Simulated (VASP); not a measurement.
# TaRu (P4/mmm) in VASP: notebook

Runs on TaRu. Level: PBEsol. Tasks: single point.

Program: VASP 6.6.1. These are calculated values, not measurements. Logs are shortened: lines on timing, memory, paths and dates and some standing lists are left out, and cuts for length are marked.

### 1 The cell of the first run

It takes space group P4/mmm (No. 123, tetragonal). The conventional cell has a = 2.977 Å, b = 2.977 Å, c = 3.336 Å, α = 90.00°, β = 90.00°, γ = 90.00°. Ta (site symmetry 4/mmm) has 8 Ru at 2.69 Å and 6 Ta at 2.98 to 3.34 Å within 3.5 Å. Ru (site symmetry 4/mmm) has 8 Ta at 2.69 Å and 6 Ru at 2.98 to 3.34 Å within 3.5 Å.

### 2 Single point, PBEsol, collinear spin (14.79 Å³/atom)

INCAR reads:

```
PREC = Accurate
ENCUT = 520
EDIFF = 1E-7
ISMEAR = 0
SIGMA = 0.15
LREAL = False
LASPH = True
NELM = 150
ALGO = Fast
ISIF = 2
LWAVE = False
LCHARG = False
ISPIN = 2
MAGMOM = 0 0.15
LORBIT = 11
NUPDOWN = 0.15
LMAXMIX = 4
GGA = PS
NBANDS = 24
```

KPOINTS reads:

```
Automatic mesh
0
Gamma
  16 16 14
```

POSCAR reads:

```
TaRu
1.0
    2.9773975094      0.0000000000      0.0000000000
    0.0000000000      2.9773975094      0.0000000000
    0.0000000000      0.0000000000      3.3356285553
Ta Ru
1 1
Direct
    0.5000000000      0.5000000000      0.5000000000
    0.0000000000      0.0000000000      0.0000000000
```

Potentials or basis: VASP PAW PBE potentials, release 64 (Ta_pv, Ru_pv).

Started as:

```bash
$ cat potpaw_PBE.64/Ta_pv/POTCAR potpaw_PBE.64/Ru_pv/POTCAR > POTCAR
$ mpirun -np 1 vasp_std > vasp.out
```

OUTCAR:

```text
PREC = Accurate
   ENCUT = 520
   EDIFF = 1E-7
   ISMEAR = 0
   LREAL = False
   LASPH = True
   NELM = 150
   ISIF = 2
   ISPIN = 2
   LORBIT = 11
   NUPDOWN = 0.15
   GGA = PS

 ion  position               nearest neighbor table
   1  0.500  0.500  0.500-   2 2.69   2 2.69   2 2.69   2 2.69   2 2.69   2 2.69   2 2.69   2 2.69

   2  0.000  0.000  0.000-   1 2.69   1 2.69   1 2.69   1 2.69   1 2.69   1 2.69   1 2.69   1 2.69

  LATTYP: Found a simple tetragonal cell.
 ALAT       =     2.9773975094
 C/A-ratio  =     1.1203168353

  Lattice vectors:

 A1 = (   2.9773975094,   0.0000000000,   0.0000000000)
 A2 = (   0.0000000000,   2.9773975094,   0.0000000000)
 A3 = (   0.0000000000,   0.0000000000,   3.3356285553)

Analysis of symmetry for initial positions (statically):
=====================================================================
 Subroutine PRICEL returns:
 Original cell was already a primitive cell.

 Routine SETGRP: Setting up the symmetry group for a
 simple tetragonal supercell.

 Subroutine GETGRP returns: Found 16 space group operations
 (whereof 16 operations were pure point group operations)
 out of a pool of 16 trial point group operations.

The static configuration has the point symmetry D_4h.

Analysis of symmetry for dynamics (positions and initial velocities):
=====================================================================
 Subroutine PRICEL returns:
 Original cell was already a primitive cell.

 Routine SETGRP: Setting up the symmetry group for a
 simple tetragonal supercell.

 Subroutine GETGRP returns: Found 16 space group operations
 (whereof 16 operations were pure point group operations)
 out of a pool of 16 trial point group operations.

The dynamic configuration has the point symmetry D_4h.

Analysis of structural, dynamic, and magnetic symmetry:
=====================================================================
 Subroutine PRICEL returns:
 Original cell was already a primitive cell.

 Routine SETGRP: Setting up the symmetry group for a
 simple tetragonal supercell.

 Subroutine GETGRP returns: Found 16 space group operations
 (whereof 16 operations were pure point group operations)
 out of a pool of 16 trial point group operations.

The overall configuration has the point symmetry D_4h.

 Subroutine INISYM returns: Found 16 space group operations
 (whereof 16 operations are pure point group operations),
 and found     1 'primitive' translations

----------------------------------------------------------------------------------------

                                     Primitive cell

  volume of cell :      29.5700

  direct lattice vectors                    reciprocal lattice vectors
     2.977397509  0.000000000  0.000000000     0.335863786  0.000000000  0.000000000
     0.000000000  2.977397509  0.000000000     0.000000000  0.335863786  0.000000000
     0.000000000  0.000000000  3.335628555     0.000000000  0.000000000  0.299793572

  length of vectors
     2.977397509  2.977397509  3.335628555     0.335863786  0.335863786  0.299793572

  position of ions in fractional coordinates (direct lattice)
     0.500000000  0.500000000  0.500000000
     0.000000000  0.000000000  0.000000000

  ion indices of the primitive-cell ions
   primitive index   ion index
                 1           1
                 2           2

----------------------------------------------------------------------------------------

 KPOINTS: Automatic mesh

Automatic generation of k-mesh.
 Grid dimensions read from file:
 generate k-points for:   16   16   14

 Generating k-lattice:

  Cartesian coordinates                     Fractional coordinates (reciprocal lattice)
     0.020991487  0.000000000  0.000000000     0.062500000  0.000000000  0.000000000
     0.000000000  0.020991487  0.000000000     0.000000000  0.062500000  0.000000000
     0.000000000  0.000000000  0.021413827     0.000000000  0.000000000  0.071428571

  Length of vectors
     0.020991487  0.020991487  0.021413827

  Shift w.r.t. Gamma in fractional coordinates (k-lattice)
     0.000000000  0.000000000  0.000000000

 Subroutine IBZKPT returns following result:
 ===========================================

 Found    360 irreducible k-points:

 Following reciprocal coordinates:
            Coordinates               Weight
  0.000000  0.000000  0.000000      1.000000
  0.062500  0.000000  0.000000      4.000000
  0.125000  0.000000  0.000000      4.000000
  0.187500  0.000000  0.000000      4.000000
  0.250000  0.000000  0.000000      4.000000
  0.312500  0.000000  0.000000      4.000000
[... 16 lines left out ...]
  0.437500  0.125000  0.000000      8.000000
  0.500000  0.125000  0.000000      4.000000
 [... further k-points ...]
   k-points           NKPTS =    360   k-points in BZ     NKDIM =    360   number of bands    NBANDS=     24
   number of dos      NEDOS =    301   number of ions     NIONS =      2
   total plane-waves  NPLWV =  16128
   dimension x,y,z NGX =    24 NGY =   24 NGZ =   28
   dimension x,y,z NGXF=    48 NGYF=   48 NGZF=   56
   ions per type =               1   1
   NGX,Y,Z   is equivalent  to a cutoff of  13.40, 13.40, 13.96 a.u.
   NGXF,Y,Z  is equivalent  to a cutoff of  26.80, 26.80, 27.91 a.u.
 SYSTEM =  unknown system
   PREC   = accura    normal or accurate (medium, high low for compatibility)
   ISTART =      0    job   : 0-new  1-cont  2-samecut
   ICHARG =      2    charge: 1-file 2-atom 10-const
   ISPIN  =      2    spin polarized calculation?
   LNONCOLLINEAR =      F non collinear calculations
   LSORBIT =      F    spin-orbit coupling
   LASPH  =      T    aspherical Exc in radial PAW
   ENCUT  =  520.0 eV  38.22 Ry    6.18 a.u.   5.54  5.54  6.20*2*pi/ulx,y,z
   NELM   =    150;   NELMIN=  2; NELMDL= -5     # of ELM steps
   EDIFF  = 0.1E-06   stopping-criterion for ELM
   LREAL  =      F    real-space projection
   EDIFFG = 0.1E-05   stopping-criterion for IOM
   NSW    =      0    number of steps for IOM
   IBRION =     -1    ionic relax: 0-MD 1-quasi-New 2-CG
   NFREE  =      0    steps in history (QN), initial steepest desc. (CG)
   ISIF   =      2    stress and relaxation
   ISYM   =      2    0-nonsym 1-usesym 2-fastsym
   POTIM  = 0.5000    time-step for ionic-motion
   TEBEG  =    0.0;   TEEND  =   0.0 temperature during run
   PSTRESS=    0.0 pullay stress
   NELECT =      25.0000    total number of electrons
   NUPDOWN=       0.1500    fix difference up-down
   EMIN   =  10.00;   EMAX   =-10.00  energy-range for DOS
   EFERMI =   0.00;   METHOD = LEGACY
   ISMEAR =     0;   SIGMA  =   0.15  broadening in eV -4-tet -1-fermi 0-gaus
   EFERMI_NEDOS =   21; number of points for ismear=-14 and -15
   IALGO  =     68    algorithm
   IMIX   =      4    mixing-type and parameters
     AMIX     =   0.40;   BMIX     =  1.00
     AMIX_MAG =   1.60;   BMIX_MAG =  1.00
  volume/ion in A,a.u.               =      14.79        99.77
  Fermi-wavevector in a.u.,A,eV,Ry     =   1.548000  2.925297 32.603711  2.396305
  Thomas-Fermi vector in A             =   2.653013
   LORBIT       =     11    0 simple, 1 ext, 2 COOP (PROOUT), +10 PAW based schemes
   GGA     = PS    functional components
   LHFCALC =     F    Hartree Fock is set to
   AEXX    =    0.0000 exact exchange contribution
   IVDW    =     0    specifies the selected vdW correction
   LEPSILON=     F    determine dielectric tensor
   LRPA    =     F    only Hartree local field effects (RPA)
 spin polarized calculation
 RMM-DIIS sequential band-by-band and
 Gauss-broadening in eV      SIGMA  =   0.15
  energy-cutoff  :      520.00
  volume of cell :       29.57
 maximum number of plane-waves:       820
 NGX is ok and might be reduce to    24
   NGX = 11   NGY = 11   NGZ = 13

 number of electron      24.9999996 magnetization       0.1500000

 Free energy of the ion-electron system (eV)
  ---------------------------------------------------
  ext. energy  EPLUGINS =         0.00000000
  ---------------------------------------------------
  free energy    TOTEN  =       -23.24328370 eV

  energy without entropy =      -23.22251809  energy(sigma->0) =      -23.23290090

 E-fermi :   9.9908     XC(G=0): -13.7764

 val. band max:       10.0941686176   @ k =   0.5000   0.2500   0.3571
 cond. band min:       9.9995984264   @ k =   0.4375   0.0625   0.2143
 fundamental gap:     -0.0945701912
 Fermi energy:        10.1006263960

 spin component 1

 k-point     1 :       0.0000    0.0000    0.0000
  band No.  band energies     occupation
      1     -32.9860      1.00000
      2     -32.8955      1.00000
      3     -32.8955      1.00000
      4     -24.6304      1.00000
      5     -24.4544      1.00000
      6     -24.4544      1.00000
[... 16 lines left out ...]
     23      24.4380      0.00000
     24      26.6161      0.00000

 k-point     2 :       0.0625    0.0000    0.0000
  band No.  band energies     occupation
      1     -32.9844      1.00000
      2     -32.9033      1.00000
      3     -32.8944      1.00000
      4     -24.6305      1.00000
      5     -24.4790      1.00000
      6     -24.4536      1.00000
[... 16 lines left out ...]
     23      24.6308      0.00000
     24      26.5437      0.00000

 k-point     3 :       0.1250    0.0000    0.0000
  band No.  band energies     occupation
      1     -32.9797      1.00000
      2     -32.9252      1.00000
      3     -32.8911      1.00000
      4     -24.6308      1.00000
      5     -24.5486      1.00000
      6     -24.4513      1.00000
[... 16 lines left out ...]
     23      25.1967      0.00000
     24      26.3856      0.00000
[... 514 lines left out ...]
 k-point    23 :       0.4375    0.1250    0.0000
  band No.  band energies     occupation
      1     -33.0889      1.00000
      2     -32.9411      1.00000
      3     -32.9015      1.00000
      4     -25.0297      1.00000
      5     -24.6236      1.00000
      6     -24.5110      1.00000
[... 16 lines left out ...]
     23      26.4218      0.00000
     24      26.4749      0.00000

 k-point    24 :       0.5000    0.1250    0.0000
  band No.  band energies     occupation
      1     -33.0966      1.00000
      2     -32.9396      1.00000
      3     -32.9006      1.00000
      4     -25.0514      1.00000
      5     -24.6233      1.00000
      6     -24.5097      1.00000
[... 16 lines left out ...]
     23      26.2956      0.00000
     24      27.2966      0.00000

 [... further k-points ...]

 spin component 2

 k-point     1 :       0.0000    0.0000    0.0000
  band No.  band energies     occupation
      1     -32.9414      1.00000
      2     -32.8535      1.00000
      3     -32.8535      1.00000
      4     -24.5940      1.00000
      5     -24.4162      1.00000
      6     -24.4162      1.00000
[... 16 lines left out ...]
     23      24.4864      0.00000
     24      26.6525      0.00000

 k-point     2 :       0.0625    0.0000    0.0000
  band No.  band energies     occupation
      1     -32.9398      1.00000
      2     -32.8613      1.00000
      3     -32.8524      1.00000
      4     -24.5941      1.00000
      5     -24.4408      1.00000
      6     -24.4154      1.00000
[... 16 lines left out ...]
     23      24.6791      0.00000
     24      26.5808      0.00000

 k-point     3 :       0.1250    0.0000    0.0000
  band No.  band energies     occupation
      1     -32.9352      1.00000
      2     -32.8833      1.00000
      3     -32.8491      1.00000
      4     -24.5944      1.00000
      5     -24.5102      1.00000
      6     -24.4132      1.00000
[... 16 lines left out ...]
     23      25.2448      0.00000
     24      26.4238      0.00000
[... 514 lines left out ...]
 k-point    23 :       0.4375    0.1250    0.0000
  band No.  band energies     occupation
      1     -33.0471      1.00000
      2     -32.8965      1.00000
      3     -32.8595      1.00000
      4     -24.9897      1.00000
      5     -24.5873      1.00000
      6     -24.4727      1.00000
[... 16 lines left out ...]
     23      26.4745      0.00000
     24      26.5189      0.00000

 k-point    24 :       0.5000    0.1250    0.0000
  band No.  band energies     occupation
      1     -33.0547      1.00000
      2     -32.8950      1.00000
      3     -32.8586      1.00000
      4     -25.0114      1.00000
      5     -24.5870      1.00000
      6     -24.4713      1.00000
[... 16 lines left out ...]
     23      26.3461      0.00000
     24      27.3410      0.00000

 [... further k-points ...]

------------------------ aborting loop because EDIFF is reached ----------------------------------------

  FORCE on cell =-STRESS in cart. coord.  units (eV):
  Direction    XX          YY          ZZ          XY          YZ          ZX
  --------------------------------------------------------------------------------------
  -------------------------------------------------------------------------------------
  Total        2.6820997      2.6820997      2.6019931      0.0000000      0.0000000     -0.0000000
  in kB      145.3229403    145.3229403    140.9825602      0.0000000      0.0000000     -0.0000000
  external PRESSURE =     143.8761470 kB  Pullay stress =       0.0000000 kB

 VOLUME and BASIS-vectors are now :
 -----------------------------------------------------------------------------
  energy-cutoff  :      520.00
  volume of cell :       29.57
      direct lattice vectors                 reciprocal lattice vectors
     2.977397509  0.000000000  0.000000000     0.335863786  0.000000000  0.000000000
     0.000000000  2.977397509  0.000000000     0.000000000  0.335863786  0.000000000
     0.000000000  0.000000000  3.335628555     0.000000000  0.000000000  0.299793572

 POSITION                                       TOTAL-FORCE (eV/Angst)
 -----------------------------------------------------------------------------------
      1.48870      1.48870      1.66781         0.000000      0.000000      0.000000
      0.00000      0.00000      0.00000         0.000000      0.000000      0.000000
 -----------------------------------------------------------------------------------
    total drift:                                0.000000      0.000000     -0.000000

  FREE ENERGIE OF THE ION-ELECTRON SYSTEM (eV)
  ---------------------------------------------------
  free  energy   TOTEN  =       -23.2432837008 eV

  energy  without entropy=      -23.2225180900  energy(sigma->0) =      -23.23290090

 total charge

# of ion       s       p       d       tot
------------------------------------------
    1        0.399   6.242   2.341   8.981
    2        0.428   6.311   6.131  12.870
--------------------------------------------------
tot          0.826  12.553   8.472  21.851

 magnetization (x)

# of ion       s       p       d       tot
------------------------------------------
    1        0.001   0.003   0.059   0.063
    2        0.002   0.005   0.052   0.059
--------------------------------------------------
tot          0.003   0.008   0.111   0.123
```

Wall time 11 min (1 thread of Intel Xeon 8259CL, shared host); peak memory 0.47 GiB.

What came out:

| Quantity | Value |
| --- | --- |
| Free energy | -23.2433 eV |
| Pressure | 14.4 GPa |
| Net moment | 0.15 μB per cell |
| Site moments | Ta +0.06; Ru +0.06 μB |
| Valence electrons inside the program's atomic spheres | Ta 8.98; Ru 12.87 |

Stress tensor (GPa, compression positive):
```
14.53  0.00  0.00
 0.00 14.53  0.00
 0.00  0.00 14.10
```

Caveat: the cell stands under pressure; the PAW data sets were made with another functional, which shifts forces and pressure a little; spin-orbit coupling is left out, which moves the levels of the heavy elements; the total moment is fixed, so each spin has its own Fermi level and the state may be an excited one.

### 3 Single point, PBEsol, collinear spin, ferromagnetic start (17.57 Å³/atom)

This run uses another cell than the first one, of 17.57 Å³/atom.

INCAR reads:

```
ALGO = Normal
EDIFF = 1E-6
ENCUT = 520
GGA = PS
ISIF = 2
ISMEAR = 0
ISPIN = 2
LASPH = T
LCHARG = F
LMAXMIX = 4
LORBIT = 11
LREAL = F
LWAVE = F
MAGMOM = 0 0.3
NBANDS = 24
NELM = 150
NUPDOWN = 0.3
PREC = Accurate
SIGMA = 0.15
```

KPOINTS reads:

```
k-points
0
Gamma
  16 16 14
```

POSCAR reads:

```
TaRu
1.0
    3.1538190781      0.0000000000      0.0000000000
    0.0000000000      3.1538190781      0.0000000000
    0.0000000000      0.0000000000      3.5332766089
Ta Ru
1 1
Direct
    0.5000000000      0.5000000000      0.5000000000
    0.0000000000      0.0000000000      0.0000000000
```

Potentials or basis: VASP PAW PBE potentials, release 64 (Ta_pv, Ru_pv).

Started as:

```bash
$ cat potpaw_PBE.64/Ta_pv/POTCAR potpaw_PBE.64/Ru_pv/POTCAR > POTCAR
$ mpirun -np 1 vasp_std > vasp.out
```

Run time: 5 min. Hardware: 1 thread of Intel Xeon 8259CL, shared host; peak memory 0.52 GiB.

Results (log left out):

* Free energy: -22.9184 eV
* Pressure: -26.2 GPa
* Net moment: 0.30 μB per cell
* Site moments: Ta +0.11; Ru +0.13 μB
* Valence electrons inside the program's atomic spheres: Ta 8.64; Ru 12.55

Stress tensor (GPa, compression positive):
```
-26.37   0.00   0.00
  0.00 -26.37   0.00
  0.00   0.00 -26.00
```

Caveat: the cell stands under tension; the PAW data sets were made with another functional, which shifts forces and pressure a little; spin-orbit coupling is left out, which moves the levels of the heavy elements; the total moment is fixed, so each spin has its own Fermi level and the state may be an excited one.

### 4 Single point, PBEsol, collinear spin, ferromagnetic start (16.88 Å³/atom)

This run uses another cell than the first one, of 16.88 Å³/atom.

INCAR reads:

```
PREC = Accurate ; ENCUT = 520
EDIFF = 1E-6 ; ISMEAR = 0
SIGMA = 0.15 ; LREAL = F
LASPH = T ; NELM = 150
ALGO = Normal ; ISIF = 2
LWAVE = F ; LCHARG = F
ISPIN = 2 ; MAGMOM = 0 1.05
LORBIT = 11 ; NUPDOWN = 1.05
LMAXMIX = 4 ; GGA = PS
NBANDS = 24
```

KPOINTS reads:

```
regular mesh
0
Gamma
  16 16 14
```

POSCAR reads:

```
TaRu
1.0
    3.1115561198      0.0000000000      0.0000000000
    0.0000000000      3.1115561198      0.0000000000
    0.0000000000      0.0000000000      3.4859287051
Ta Ru
1 1
Direct
    0.5000000000      0.5000000000      0.5000000000
    0.0000000000      0.0000000000      0.0000000000
```

Started as:

```bash
$ cat potpaw_PBE.64/Ta_pv/POTCAR potpaw_PBE.64/Ru_pv/POTCAR > POTCAR
$ mpirun -np 1 vasp_std > vasp.out
```

Run time: 3 min. Hardware: 1 thread of Intel Xeon 8259CL, shared host; peak memory 0.51 GiB.

It converged, with:

| Property | Result |
| --- | --- |
| Free energy | -22.9515 eV |
| Pressure | -18.1 GPa |
| Net moment | 1.05 μB per cell |
| Site moments | Ta +0.35; Ru +0.51 μB |
| Valence electrons inside the program's atomic spheres | Ta 8.73; Ru 12.61 |

Stress tensor (GPa, compression positive):
```
-17.57   0.00   0.00
  0.00 -17.57   0.00
  0.00   0.00 -19.12
```

Caveat: the cell stands under tension; the PAW data sets were made with another functional, which shifts forces and pressure a little; spin-orbit coupling is left out, which moves the levels of the heavy elements; the total moment is fixed, so each spin has its own Fermi level and the state may be an excited one.

### 5 Overview

```tsv
spin	fixed moment (μB)	cell	pressure (GPa)	moment (μB)
collinear	0.15	a = 2.977, b = 2.977, c = 3.336 Å, 2 atoms	14.4	0.15
collinear, ferromagnetic start	0.3	a = 3.154, b = 3.154, c = 3.533 Å, 2 atoms	-26.2	0.30
collinear, ferromagnetic start	1.05	a = 3.112, b = 3.112, c = 3.486 Å, 2 atoms	-18.1	1.05
```

Alike in all rows: task single point; level PBEsol; potentials or basis VASP PAW PBE potentials, release 64 (Ta_pv, Ru_pv); k mesh 16 × 16 × 14; cutoff (eV) 520; smearing gaussian 0.15 eV.

Caveats: the PAW data sets were made with another functional, which shifts forces and pressure a little; spin-orbit coupling is left out, which moves the levels of the heavy elements; the total moment is fixed, so each spin has its own Fermi level and the state may be an excited one; the cell stands under tension (at least some runs); the cell stands under pressure (at least some runs).

Total energies depend on the potentials used, so only differences within one code and one set of settings carry meaning.
